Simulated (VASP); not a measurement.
# HfO2: convergence with the plane-wave cutoff and k-mesh, part 3 of 4

Aim: find how far the plane-wave cutoff and k-mesh must be pushed for HfO2, and what that costs. The series runs use LDA. The start is a computed cell from the Materials Project.

VASP 6.6.1; LDA; plane waves and PAW (Hf_pv, O).

Still holding for the runs below: Spin-orbit coupling is off here; with elements this heavy it splits and shifts levels by tenths of an eV or more.

So far. Step 9 (Plane-wave cutoff: ENCUT = 800): Against the run before the energy moves by -1.04 meV an atom and the pressure by +0.25 GPa, after 14 cycles in 31 s.

**11. K-mesh: 2 2 2**

This step: LDA; plane waves and PAW (Hf_pv, O) (VASP 6.6.1).

The sum over the zone converges with the mesh, fast for insulators and slowly for metals.

The input, INCAR:

```
SYSTEM = HfO2
PREC = Accurate
ENCUT = 520
EDIFF = 1E-06
NELM = 100
ISMEAR = -1
SIGMA = 0.05
LREAL = .FALSE.
ALGO = Normal
GGA = CA
NBANDS = 56
LASPH = .TRUE.
LORBIT = 11
LWAVE = .FALSE.
LCHARG = .FALSE.
NCORE = 8
ISIF = 2
```

The input, POSCAR:

```
HfO2
1.0
    5.2194633600      0.0000000000      0.0000000000
    0.0000000000      5.0047636900      0.0000000000
    0.0000000000      0.0000000000      5.0326850500
Hf O
4 8
Direct
    0.0330060000      0.2674791800      0.2414403500
    0.4669940000      0.2674791800      0.7414403500
    0.5330060000      0.7325208200      0.2414403500
    0.9669940000      0.7325208200      0.7414403500
    0.3678725500      0.0713546000      0.3792672600
    0.1321274500      0.0713546000      0.8792672600
    0.7339485200      0.4601169500      0.4922923900
    0.7660514800      0.4601169500      0.9922923900
    0.2660514800      0.5398830500      0.9922923900
    0.2339485200      0.5398830500      0.4922923900
    0.8678725500      0.9286454000      0.3792672600
    0.6321274500      0.9286454000      0.8792672600
```

The input, KPOINTS:

```
Automatic mesh
0
Gamma
2 2 2
0 0 0
```

PAW data sets: Hf_pv and O (PBE family, release 64).

Launch:

```sh
> mpirun -np 8 vasp_std
```

The log of the run:

```text
[banner, memory and clock lines left out]
running    8 mpi-ranks, on    1 nodes
 distrk:  each k-point on    8 cores,    1 groups
 distr:  one band on    8 cores,    1 groups

 POSCAR found type information on POSCAR HfO
 POSCAR found :  2 types and      12 ions
 [... a notice as in an earlier step ...]

 [... a notice as in an earlier step ...]

 LDA part: xc-table for (Slater(with rela. corr.)+CA(PZ))
 , standard interpolation
 POSCAR, INCAR and KPOINTS ok, starting setup
 FFT: planning ... GRIDC
 FFT: planning ... GRID_SOFT
 FFT: planning ... GRID
 WAVECAR not read
 entering main loop
       N       E                     dE             d eps       ncg     rms          rms(c)
DAV:   1     0.549192058678E+03    0.54919E+03   -0.50501E+04   896   0.158E+03
DAV:   2    -0.119315032039E+03   -0.66851E+03   -0.64873E+03  1120   0.411E+02
DAV:   3    -0.152784567867E+03   -0.33470E+02   -0.33334E+02  1056   0.830E+01
DAV:   4    -0.153201984266E+03   -0.41742E+00   -0.41666E+00  1128   0.101E+01
DAV:   5    -0.153208103590E+03   -0.61193E-02   -0.61158E-02  1080   0.113E+00    0.110E+02
DAV:   6    -0.133644230727E+03    0.19564E+02   -0.10105E+02  1032   0.398E+01    0.916E+01
DAV:   7    -0.133081855540E+03    0.56238E+00   -0.58712E+00  1112   0.115E+01    0.504E+01
DAV:   8    -0.132986906830E+03    0.94949E-01   -0.43353E-01  1024   0.356E+00    0.927E+00
DAV:   9    -0.132950313474E+03    0.36593E-01   -0.15990E-01  1024   0.200E+00    0.444E+00
DAV:  10    -0.132947477239E+03    0.28362E-02   -0.12482E-02  1064   0.527E-01    0.552E-01
DAV:  11    -0.132947548979E+03   -0.71740E-04   -0.12762E-03  1088   0.188E-01    0.173E-01
DAV:  12    -0.132947539394E+03    0.95857E-05   -0.21001E-04  1056   0.692E-02    0.775E-02
DAV:  13    -0.132947537649E+03    0.17443E-05   -0.44792E-05  1040   0.307E-02    0.315E-02
DAV:  14    -0.132947537099E+03    0.55033E-06   -0.44185E-06   928   0.106E-02
   1 F= -.13294754E+03 E0= -.13294754E+03  d E =-.165067E-10
```

Run time: 5.2 s. Hardware: 8 MPI ranks of AMD EPYC 9R45, shared host; peak memory 0.74 GiB.

OUTCAR, selected parts (step 11):

```text
   k-points           NKPTS =      8   k-points in BZ     NKDIM =      8   number of bands    NBANDS=     56

   ENCUT  =  520.0 eV  38.22 Ry    6.18 a.u.   9.70  9.31  9.36*2*pi/ulx,y,z

   NELECT =      88.0000    total number of electrons

 E-fermi :   4.4522

 k-point     1 :       0.0000    0.0000    0.0000
  band No.  band energies     occupation
    ...
     40       2.2647      2.00000
     41       2.5346      2.00000
     42       3.0467      2.00000
     43       3.1635      2.00000
     44       3.2557      2.00000
     45       8.0240      0.00000
     46       8.2797      0.00000
     47       8.3973      0.00000
     48       8.8455      0.00000
     49       8.9456      0.00000
    ...

  Total       -5.8393478     -5.6875717     -5.6323527      0.0000000      0.0000000      0.0000000
  in kB      -71.1648838    -69.3151689    -68.6422076      0.0000000      0.0000000      0.0000000
  external PRESSURE =     -69.7074201 kB  Pullay stress =       0.0000000 kB

 POSITION                                       TOTAL-FORCE (eV/Angst)
 -----------------------------------------------------------------------------------
      0.17227      1.33867      1.21509         0.060416      0.047864      0.024187
      2.43746      1.33867      3.73144        -0.060416      0.047864      0.024187
      2.78201      3.66609      1.21509         0.060416     -0.047864      0.024187
      5.04719      3.66609      3.73144        -0.060416     -0.047864      0.024187
      1.92010      0.35711      1.90873        -0.016483      0.019071      0.047500
      0.68963      0.35711      4.42508         0.016483      0.019071      0.047500
      3.83082      2.30278      2.47755        -0.035441      0.060249     -0.071688
      3.99838      2.30278      4.99390         0.035441      0.060249     -0.071688
      1.38865      2.70199      4.99390         0.035441     -0.060249     -0.071688
      1.22109      2.70199      2.47755        -0.035441     -0.060249     -0.071688
      4.52983      4.64765      1.90873        -0.016483     -0.019071      0.047500
      3.29937      4.64765      4.42508         0.016483     -0.019071      0.047500
 -----------------------------------------------------------------------------------
    total drift:                                0.000000      0.000000     -0.000984

  FREE ENERGIE OF THE ION-ELECTRON SYSTEM (eV)
  ---------------------------------------------------
  free  energy   TOTEN  =      -132.9475370990 eV

  energy  without entropy=     -132.9475370989  energy(sigma->0) =     -132.94753710

[... 5 parts as in an earlier step ...]

[... 10 further parts left out ...]
```

This step gave:

```
irreducible k-points           : 8
free energy (TOTEN)            : -132.9475 eV
Fermi energy                   : 4.452 eV
pressure                       : -6.971 GPa
conduction bottom at k         : 0, 0.5, 0
gap on the k-mesh              : 4.336 eV
least direct gap on the k-mesh : 4.466 eV
```

The series starts at -11.0790 eV an atom and -6.97 GPa, after 14 cycles in 5.2 s.

**12. K-mesh: 3 3 3**

Changes to INCAR since step 11:

```diff
@@ -15,3 +15,4 @@
 LCHARG = .FALSE.
-NCORE = 8
+KPAR = 2
+NCORE = 4
 ISIF = 2
```

POSCAR is that of step 11.

The input, KPOINTS:

```
Automatic mesh
0
Gamma
3 3 3
0 0 0
```

Launch:

```sh
> mpirun -np 8 vasp_std
```

The log of the run:

```text
[banner, memory and clock lines left out]
running    8 mpi-ranks, on    1 nodes
[...]
[... a notice as in an earlier step ...]

 LDA part: xc-table for (Slater(with rela. corr.)+CA(PZ))
 , standard interpolation
 POSCAR, INCAR and KPOINTS ok, starting setup
[...]
entering main loop
       N       E                     dE             d eps       ncg     rms          rms(c)
DAV:   1     0.549674309955E+03    0.54967E+03   -0.50913E+04   896   0.159E+03
DAV:   2    -0.117928332111E+03   -0.66760E+03   -0.64755E+03  1120   0.408E+02
DAV:   3    -0.152761469763E+03   -0.34833E+02   -0.34657E+02  1056   0.837E+01
DAV:   4    -0.153219211183E+03   -0.45774E+00   -0.45683E+00  1120   0.105E+01
[...]
DAV:  12    -0.133006836341E+03    0.25703E-05   -0.13746E-04  1088   0.559E-02    0.668E-02
DAV:  13    -0.133006834281E+03    0.20604E-05   -0.27230E-05  1096   0.235E-02    0.228E-02
DAV:  14    -0.133006833921E+03    0.36021E-06   -0.26920E-06   832   0.933E-03
   1 F= -.13300683E+03 E0= -.13300683E+03  d E =-.327448E-10
```

It took 4.6 s on 8 MPI ranks; peak memory 1 GiB.

OUTCAR, selected parts (step 12):

```text
  Total       -5.8415721     -5.7327793     -5.7625445      0.0000000      0.0000000      0.0000000
  in kB      -71.1919914    -69.8661196    -70.2288723      0.0000000      0.0000000      0.0000000
  external PRESSURE =     -70.4289945 kB  Pullay stress =       0.0000000 kB

 POSITION                                       TOTAL-FORCE (eV/Angst)
 -----------------------------------------------------------------------------------
      0.17227      1.33867      1.21509         0.062744      0.053280      0.034302
      2.43746      1.33867      3.73144        -0.062744      0.053280      0.034302
      2.78201      3.66609      1.21509         0.062744     -0.053280      0.034302
      5.04719      3.66609      3.73144        -0.062744     -0.053280      0.034302
      1.92010      0.35711      1.90873        -0.029246      0.014742      0.045031
      0.68963      0.35711      4.42508         0.029246      0.014742      0.045031
      3.83082      2.30278      2.47755        -0.017364      0.065378     -0.079333
      3.99838      2.30278      4.99390         0.017364      0.065378     -0.079333
      1.38865      2.70199      4.99390         0.017364     -0.065378     -0.079333
      1.22109      2.70199      2.47755        -0.017364     -0.065378     -0.079333
      4.52983      4.64765      1.90873        -0.029246     -0.014742      0.045031
      3.29937      4.64765      4.42508         0.029246     -0.014742      0.045031
 -----------------------------------------------------------------------------------
    total drift:                                0.000000      0.000000     -0.001161

  FREE ENERGIE OF THE ION-ELECTRON SYSTEM (eV)
  ---------------------------------------------------
  free  energy   TOTEN  =      -133.0068339208 eV

  energy  without entropy=     -133.0068339208  energy(sigma->0) =     -133.00683392

[... 2 parts as in an earlier step ...]

[... 1 further part left out ...]
[key lines of the parts left out:]
E-fermi :   4.3541
```

Against the run before the energy moves by -4.94 meV an atom and the pressure by -0.07 GPa, after 14 cycles in 4.6 s.

**13. K-mesh: 4 4 4**

Changes to INCAR since step 12:

```diff
@@ -15,4 +15,3 @@
 LCHARG = .FALSE.
-KPAR = 2
-NCORE = 4
+KPAR = 8
 ISIF = 2
```

POSCAR is that of step 12.

The input, KPOINTS:

```
Automatic mesh
0
Gamma
4 4 4
0 0 0
```

Launch:

```sh
> mpirun -np 8 vasp_std
```

The log of the run:

```text
[... set-up lines as in an earlier step ...]
 entering main loop
       N       E                     dE             d eps       ncg     rms          rms(c)
[... 14 cycles as in an earlier step ...]
   1 F= -.13300925E+03 E0= -.13300925E+03  d E =-.263188E-10
```

Wall time 17 s (8 MPI ranks); peak memory 2.3 GiB.

OUTCAR, selected parts (step 13):

```text
[... 6 parts as in an earlier step ...]

[... 1 further part left out ...]
[key lines of the parts left out:]
E-fermi :   4.3415
```

Against the run before the energy moves by -0.20 meV an atom while the pressure stays within 0.01 GPa, after 14 cycles in 17 s.

**14. K-mesh: 5 6 5**

INCAR is that of step 13.

POSCAR is that of step 13.

The input, KPOINTS:

```
Automatic mesh
0
Gamma
5 6 5
0 0 0
```

Launch:

```sh
> mpirun -np 8 vasp_std
```

The log of the run:

```text
[... set-up lines as in an earlier step ...]
 entering main loop
       N       E                     dE             d eps       ncg     rms          rms(c)
DAV:   1     0.545369850823E+03    0.54537E+03   -0.50335E+04  4032   0.158E+03
DAV:   2    -0.119081703684E+03   -0.66445E+03   -0.64449E+03  5016   0.407E+02
DAV:   3    -0.152785409383E+03   -0.33704E+02   -0.33558E+02  4744   0.830E+01
DAV:   4    -0.153219550356E+03   -0.43414E+00   -0.43332E+00  5064   0.102E+01
[...]
DAV:  12    -0.133009509760E+03    0.16807E-05   -0.12843E-04  4848   0.541E-02    0.607E-02
DAV:  13    -0.133009507513E+03    0.22465E-05   -0.24812E-05  4848   0.223E-02    0.203E-02
DAV:  14    -0.133009507187E+03    0.32587E-06   -0.23256E-06  3440   0.897E-03
   1 F= -.13300951E+03 E0= -.13300951E+03  d E =-.100452E-10
```

Wall time 21 s (8 MPI ranks); peak memory 2.6 GiB.

OUTCAR, selected parts (step 14):

```text
  Total       -5.8493666     -5.7265563     -5.7661215      0.0000000      0.0000000      0.0000000
  in kB      -71.2869840    -69.7902791    -70.2724652      0.0000000      0.0000000      0.0000000
  external PRESSURE =     -70.4499094 kB  Pullay stress =       0.0000000 kB

 POSITION                                       TOTAL-FORCE (eV/Angst)
 -----------------------------------------------------------------------------------
      0.17227      1.33867      1.21509         0.063228      0.052847      0.034632
      2.43746      1.33867      3.73144        -0.063228      0.052847      0.034632
      2.78201      3.66609      1.21509         0.063228     -0.052847      0.034632
      5.04719      3.66609      3.73144        -0.063228     -0.052847      0.034632
      1.92010      0.35711      1.90873        -0.029546      0.013715      0.045286
      0.68963      0.35711      4.42508         0.029546      0.013715      0.045286
      3.83082      2.30278      2.47755        -0.015911      0.065202     -0.079918
      3.99838      2.30278      4.99390         0.015911      0.065202     -0.079918
      1.38865      2.70199      4.99390         0.015911     -0.065202     -0.079918
      1.22109      2.70199      2.47755        -0.015911     -0.065202     -0.079918
      4.52983      4.64765      1.90873        -0.029546     -0.013715      0.045286
      3.29937      4.64765      4.42508         0.029546     -0.013715      0.045286
 -----------------------------------------------------------------------------------
    total drift:                                0.000000     -0.000000     -0.001241

  FREE ENERGIE OF THE ION-ELECTRON SYSTEM (eV)
  ---------------------------------------------------
  free  energy   TOTEN  =      -133.0095071874 eV

  energy  without entropy=     -133.0095071874  energy(sigma->0) =     -133.00950719

[... 1 part as in an earlier step ...]

[... 2 further parts left out ...]
[key lines of the parts left out:]
E-fermi :   4.3817
```

Against the run before the energy moves by -0.02 meV an atom while the pressure stays within 0.01 GPa, after 14 cycles in 21 s.

**15. K-mesh: 7 7 7**

INCAR is that of step 14.

POSCAR is that of step 14.

The input, KPOINTS:

```
Automatic mesh
0
Gamma
7 7 7
0 0 0
```

Launch:

```sh
> mpirun -np 8 vasp_std
```

The log of the run:

```text
[... set-up lines as in an earlier step ...]
 entering main loop
       N       E                     dE             d eps       ncg     rms          rms(c)
DAV:   1     0.544227606020E+03    0.54423E+03   -0.50565E+04  7168   0.158E+03
DAV:   2    -0.119572416592E+03   -0.66380E+03   -0.64294E+03  8944   0.407E+02
DAV:   3    -0.152812043828E+03   -0.33240E+02   -0.33105E+02  8504   0.825E+01
DAV:   4    -0.153219876239E+03   -0.40783E+00   -0.40711E+00  8944   0.100E+01
[...]
DAV:  12    -0.133009501971E+03    0.16261E-05   -0.12930E-04  8608   0.543E-02    0.631E-02
DAV:  13    -0.133009499634E+03    0.23374E-05   -0.25316E-05  8664   0.225E-02    0.214E-02
DAV:  14    -0.133009499309E+03    0.32509E-06   -0.23183E-06  6040   0.898E-03
   1 F= -.13300950E+03 E0= -.13300950E+03  d E =-.425981E-10
```

Elapsed: 32 s, on 8 MPI ranks; peak memory 3.4 GiB.

OUTCAR, selected parts (step 15):

```text
  Total       -5.8491159     -5.7266659     -5.7659035      0.0000000      0.0000000      0.0000000
  in kB      -71.2839293    -69.7916151    -70.2698081      0.0000000      0.0000000      0.0000000
  external PRESSURE =     -70.4484508 kB  Pullay stress =       0.0000000 kB

 POSITION                                       TOTAL-FORCE (eV/Angst)
 -----------------------------------------------------------------------------------
      0.17227      1.33867      1.21509         0.063235      0.052844      0.034636
      2.43746      1.33867      3.73144        -0.063235      0.052844      0.034636
      2.78201      3.66609      1.21509         0.063235     -0.052844      0.034636
      5.04719      3.66609      3.73144        -0.063235     -0.052844      0.034636
      1.92010      0.35711      1.90873        -0.029549      0.013714      0.045281
      0.68963      0.35711      4.42508         0.029549      0.013714      0.045281
      3.83082      2.30278      2.47755        -0.015904      0.065200     -0.079918
      3.99838      2.30278      4.99390         0.015904      0.065200     -0.079918
      1.38865      2.70199      4.99390         0.015904     -0.065200     -0.079918
      1.22109      2.70199      2.47755        -0.015904     -0.065200     -0.079918
      4.52983      4.64765      1.90873        -0.029549     -0.013714      0.045281
      3.29937      4.64765      4.42508         0.029549     -0.013714      0.045281
 -----------------------------------------------------------------------------------
    total drift:                                0.000000      0.000000     -0.001242

  FREE ENERGIE OF THE ION-ELECTRON SYSTEM (eV)
  ---------------------------------------------------
  free  energy   TOTEN  =      -133.0094993089 eV

  energy  without entropy=     -133.0094993089  energy(sigma->0) =     -133.00949931

[... 1 part as in an earlier step ...]

[... 2 further parts left out ...]
[key lines of the parts left out:]
E-fermi :   4.3015
```

Against the run before the energy stays within 0.01 meV an atom and the pressure within 0.01 GPa, after 14 cycles in 32 s.

(Part 3 of 4 ends here.)

[Lines on the potential files, build, host, timing and source positions are cut from VASP's logs without a mark.]

[Logs are printed without paths, hosts, clocks, repeated set-up lines and the standing remarks that a program may print on its own settings, such as how far it seeks lower states.]

[Hosts, paths, dates, database ids (printed as entryN), source tags and the programs' standing remarks are cut or masked in the printed files.]

[A measured line is paired with the nearest computed mode of its activity, which favours agreement.]

[In band tables of VASP the shares of atoms and orbitals are scaled to a sum of 1 inside the atoms' spheres.]
